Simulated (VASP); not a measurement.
# Li (Fm-3m) in VASP: notebook, part 2 of 2

VASP 6.6.1. The steps go on from the part before.

**3. Single point, r2SCAN**

This run uses another cell than the first one, of 21.58 Å³/atom, 1.030 times its volume.

Contents of POSCAR:

```
Li
1.0
    0.0000000000      2.2098700871      2.2098700871
    2.2098700871      0.0000000000      2.2098700871
    2.2098700871      2.2098700871      0.0000000000
Li
1
Direct
    0.0000000000      0.0000000000      0.0000000000
```

Contents of INCAR.step1:

```
SYSTEM = Li
  PREC = Accurate
  ENCUT = 520
  ISMEAR = 0
  SIGMA = 0.1
  LREAL = .False.
  LASPH = .True.
  NELM = 60
  NBANDS = 8
  GGA = PE
  ALGO = Normal
  EDIFF = 1E-4
  LWAVE = .True.
  LCHARG = .False.
```

Contents of INCAR.step2:

```
SYSTEM = Li
  PREC = Accurate
  ENCUT = 520
  EDIFF = 1E-6
  ISMEAR = 0
  SIGMA = 0.1
  LREAL = .False.
  LASPH = .True.
  NELM = 60
  ALGO = Normal
  ISIF = 2
  LWAVE = .False.
  LCHARG = .False.
  METAGGA = R2SCAN
  LMIXTAU = .True.
  NBANDS = 8
  ISTART = 1
```

Contents of KPOINTS:

```
regular mesh
0
Gamma
  16 16 16
  0 0 0
```

Potentials or basis: VASP PAW PBE potentials, release 64 (Li_sv).

Command:

```sh
cat potpaw_PBE.64/Li_sv/POTCAR > POTCAR
cp INCAR.step1 INCAR
mpirun -np 1 vasp_std > vasp.out
cp INCAR.step2 INCAR
mpirun -np 1 vasp_std > vasp.out
```

It took 47 s on 1 thread of Intel Xeon 6975P-C (Granite Rapids), shared host; peak memory 0.14 GiB.

Results (log left out):

```yaml
Free_energy: -2.3862 eV
Band_gap_on_the_k_mesh: none (metal or under the smearing width)
```

Levels at points of the mesh, in eV from the Fermi level:
| k point | band 1 | band 2 | band 3 | band 4 | band 5 | band 6 | band 7 |
| --- | --- | --- | --- | --- | --- | --- | --- |
| (0.00, 0.00, 0.00) | -48.23 | -3.74 | 15.36 | 15.36 | 15.36 | 18.63 | 18.63 |
| (0.50, 0.00, 0.00) | -48.22 | 0.03 | 3.01 | 13.49 | 13.49 | 16.95 | 16.95 |
| (0.50, 0.50, 0.00) | -48.21 | 1.65 | 4.84 | 8.94 | 8.94 | 10.84 | 16.10 |

Caveat: the cutoff is under 1.25 times the usual one of these potentials, so pressure, stress and relaxed cells hold a basis-set (Pulay) error; the PAW data sets were made with another functional, which shifts forces and pressure a little.

**4. Single point, r2SCAN**

This run uses another cell than the first one, of 22.21 Å³/atom, 1.060 times its volume.

Contents of POSCAR:

```
Li
1.0
    0.0000000000      2.2311201416      2.2311201416
    2.2311201416      0.0000000000      2.2311201416
    2.2311201416      2.2311201416      0.0000000000
Li
1
Direct
    0.0000000000      0.0000000000      0.0000000000
```

Contents of INCAR.step1:

```
PREC = Accurate
ENCUT = 520
ISMEAR = 0
SIGMA = 0.1
LREAL = F
LASPH = T
NELM = 80
NBANDS = 8
GGA = PE
ALGO = Normal
EDIFF = 1E-4
LWAVE = T
LCHARG = F
```

Contents of INCAR.step2:

```
PREC = Accurate
ENCUT = 520
EDIFF = 1E-6
ISMEAR = 0
SIGMA = 0.1
LREAL = F
LASPH = T
NELM = 80
ALGO = Normal
ISIF = 2
LWAVE = F
LCHARG = T
METAGGA = R2SCAN
LMIXTAU = T
LELF = T
LVHAR = T
NBANDS = 8
ISTART = 1
```

Contents of KPOINTS:

```
regular mesh
0
Gamma
  16 16 16
```

Potentials or basis: VASP PAW PBE potentials, release 64 (Li_sv).

Command:

```sh
cat potpaw_PBE.64/Li_sv/POTCAR > POTCAR
cp INCAR.step1 INCAR
mpirun -np 1 vasp_std > vasp.out
cp INCAR.step2 INCAR
mpirun -np 1 vasp_std > vasp.out
```

OUTCAR:

```text
PREC = Accurate
   ENCUT = 520
   EDIFF = 1E-6
   ISMEAR = 0
   LREAL = F
   LASPH = T
   NELM = 80
   ISIF = 2
   METAGGA = R2SCAN
   ISTART = 1

 ion  position               nearest neighbor table
   1  0.000  0.000  0.000-

  LATTYP: Found a face centered cubic cell.
 ALAT       =     4.4622402832

  Lattice vectors:

 A1 = (   0.0000000000,   2.2311201416,   2.2311201416)
 A2 = (   2.2311201416,   0.0000000000,   2.2311201416)
[... 191 lines left out ...]
      8      18.6870      0.00000
[... 243 lines left out ...]
 k-point    24 :      -0.0625    0.0625    0.0000
  band No.  band energies     occupation
      1     -47.9068      2.00000
      2      -3.1042      2.00000
      3      13.7683      0.00000
      4      14.0704      0.00000
      5      15.5489      0.00000
      6      17.9744      0.00000
      7      18.9403      0.00000
      8      20.2916      0.00000

 [... further k-points ...]
[... 5 lines left out ...]
  --------------------------------------------------------------------------------------
  -------------------------------------------------------------------------------------
  Total       -0.1283679     -0.1283679     -0.1283679      0.0000000     -0.0000000      0.0000000
  in kB       -9.2590890     -9.2590890     -9.2590890      0.0000000     -0.0000000      0.0000000
  external PRESSURE =      -9.2590890 kB  Pullay stress =       0.0000000 kB

 VOLUME and BASIS-vectors are now :
 -----------------------------------------------------------------------------
  energy-cutoff  :      520.00
  volume of cell :       22.21
      direct lattice vectors                 reciprocal lattice vectors
     0.000000000  2.231120142  2.231120142    -0.224102679  0.224102679  0.224102679
     2.231120142  0.000000000  2.231120142     0.224102679 -0.224102679  0.224102679
     2.231120142  2.231120142  0.000000000     0.224102679  0.224102679 -0.224102679

 POSITION                                       TOTAL-FORCE (eV/Angst)
 -----------------------------------------------------------------------------------
      0.00000      0.00000      0.00000        -0.000000     -0.000000     -0.000000
 -----------------------------------------------------------------------------------
    total drift:                                0.000000      0.000000      0.000000

  FREE ENERGIE OF THE ION-ELECTRON SYSTEM (eV)
  ---------------------------------------------------
  free  energy   TOTEN  =        -2.3842861327 eV

  energy  without entropy=       -2.3821887116  energy(sigma->0) =       -2.38323742
```

OUTCAR.step1:

```text
PREC = Accurate
   ENCUT = 520
   ISMEAR = 0
   LREAL = F
   LASPH = T
[... 480 lines left out ...]

 POSITION                                       TOTAL-FORCE (eV/Angst)
 -----------------------------------------------------------------------------------
      0.00000      0.00000      0.00000        -0.000000     -0.000000      0.000000
 -----------------------------------------------------------------------------------
    total drift:                               -0.000000      0.000000     -0.000000

  FREE ENERGIE OF THE ION-ELECTRON SYSTEM (eV)
  ---------------------------------------------------
  free  energy   TOTEN  =        -1.9021298906 eV

  energy  without entropy=       -1.8998733981  energy(sigma->0) =       -1.90100164
```

OSZICAR.step1:

```text
N       E                     dE             d eps       ncg     rms          rms(c)
DAV:   1    -0.542962546393E-01   -0.54296E-01   -0.69430E+02  2328   0.259E+02
DAV:   2    -0.187409808579E+01   -0.18198E+01   -0.17677E+01  3352   0.350E+01
DAV:   3    -0.190352240370E+01   -0.29424E-01   -0.29420E-01  2672   0.340E+00
DAV:   4    -0.190393933304E+01   -0.41693E-03   -0.41692E-03  3592   0.360E-01
DAV:   5    -0.190394069459E+01   -0.13616E-05   -0.13615E-05  2824   0.154E-02    0.272E-01
DAV:   6    -0.190272559313E+01    0.12151E-02   -0.26991E-04  3792   0.723E-02    0.154E-01
DAV:   7    -0.190212972710E+01    0.59587E-03   -0.63764E-04  3872   0.104E-01    0.268E-02
DAV:   8    -0.190212989065E+01   -0.16355E-06   -0.94199E-06  1424   0.198E-02
   1 F= -.19021299E+01 E0= -.19010016E+01  d E =-.225649E-02
```

It took 56 s on 1 thread of Intel Xeon 6975P-C (Granite Rapids), shared host; peak memory 0.14 GiB.

Results:

- Free energy: -2.3843 eV
- Band gap on the k mesh: none (metal or under the smearing width)

Caveat: the cutoff is under 1.25 times the usual one of these potentials, so pressure, stress and relaxed cells hold a basis-set (Pulay) error; the PAW data sets were made with another functional, which shifts forces and pressure a little.

**5. Overview**

```csv
cell,gap on the mesh (eV)
"Fm-3m, 20.96 Å³/atom",none
"Fm-3m, 21.58 Å³/atom",none
"Fm-3m, 22.21 Å³/atom",none
```

Alike in all rows: task single point; level r2SCAN; potentials or basis VASP PAW PBE potentials, release 64 (Li_sv); no spin polarisation; k mesh 16 × 16 × 16; cutoff (eV) 520; smearing gaussian 0.1 eV.

Every run on the cell as given and a fine mesh finds a metal.

Caveats: the cutoff is under 1.25 times the usual one of these potentials, so pressure, stress and relaxed cells hold a basis-set (Pulay) error; the PAW data sets were made with another functional, which shifts forces and pressure a little.

Absolute energies hang on the potentials; compare differences alone.
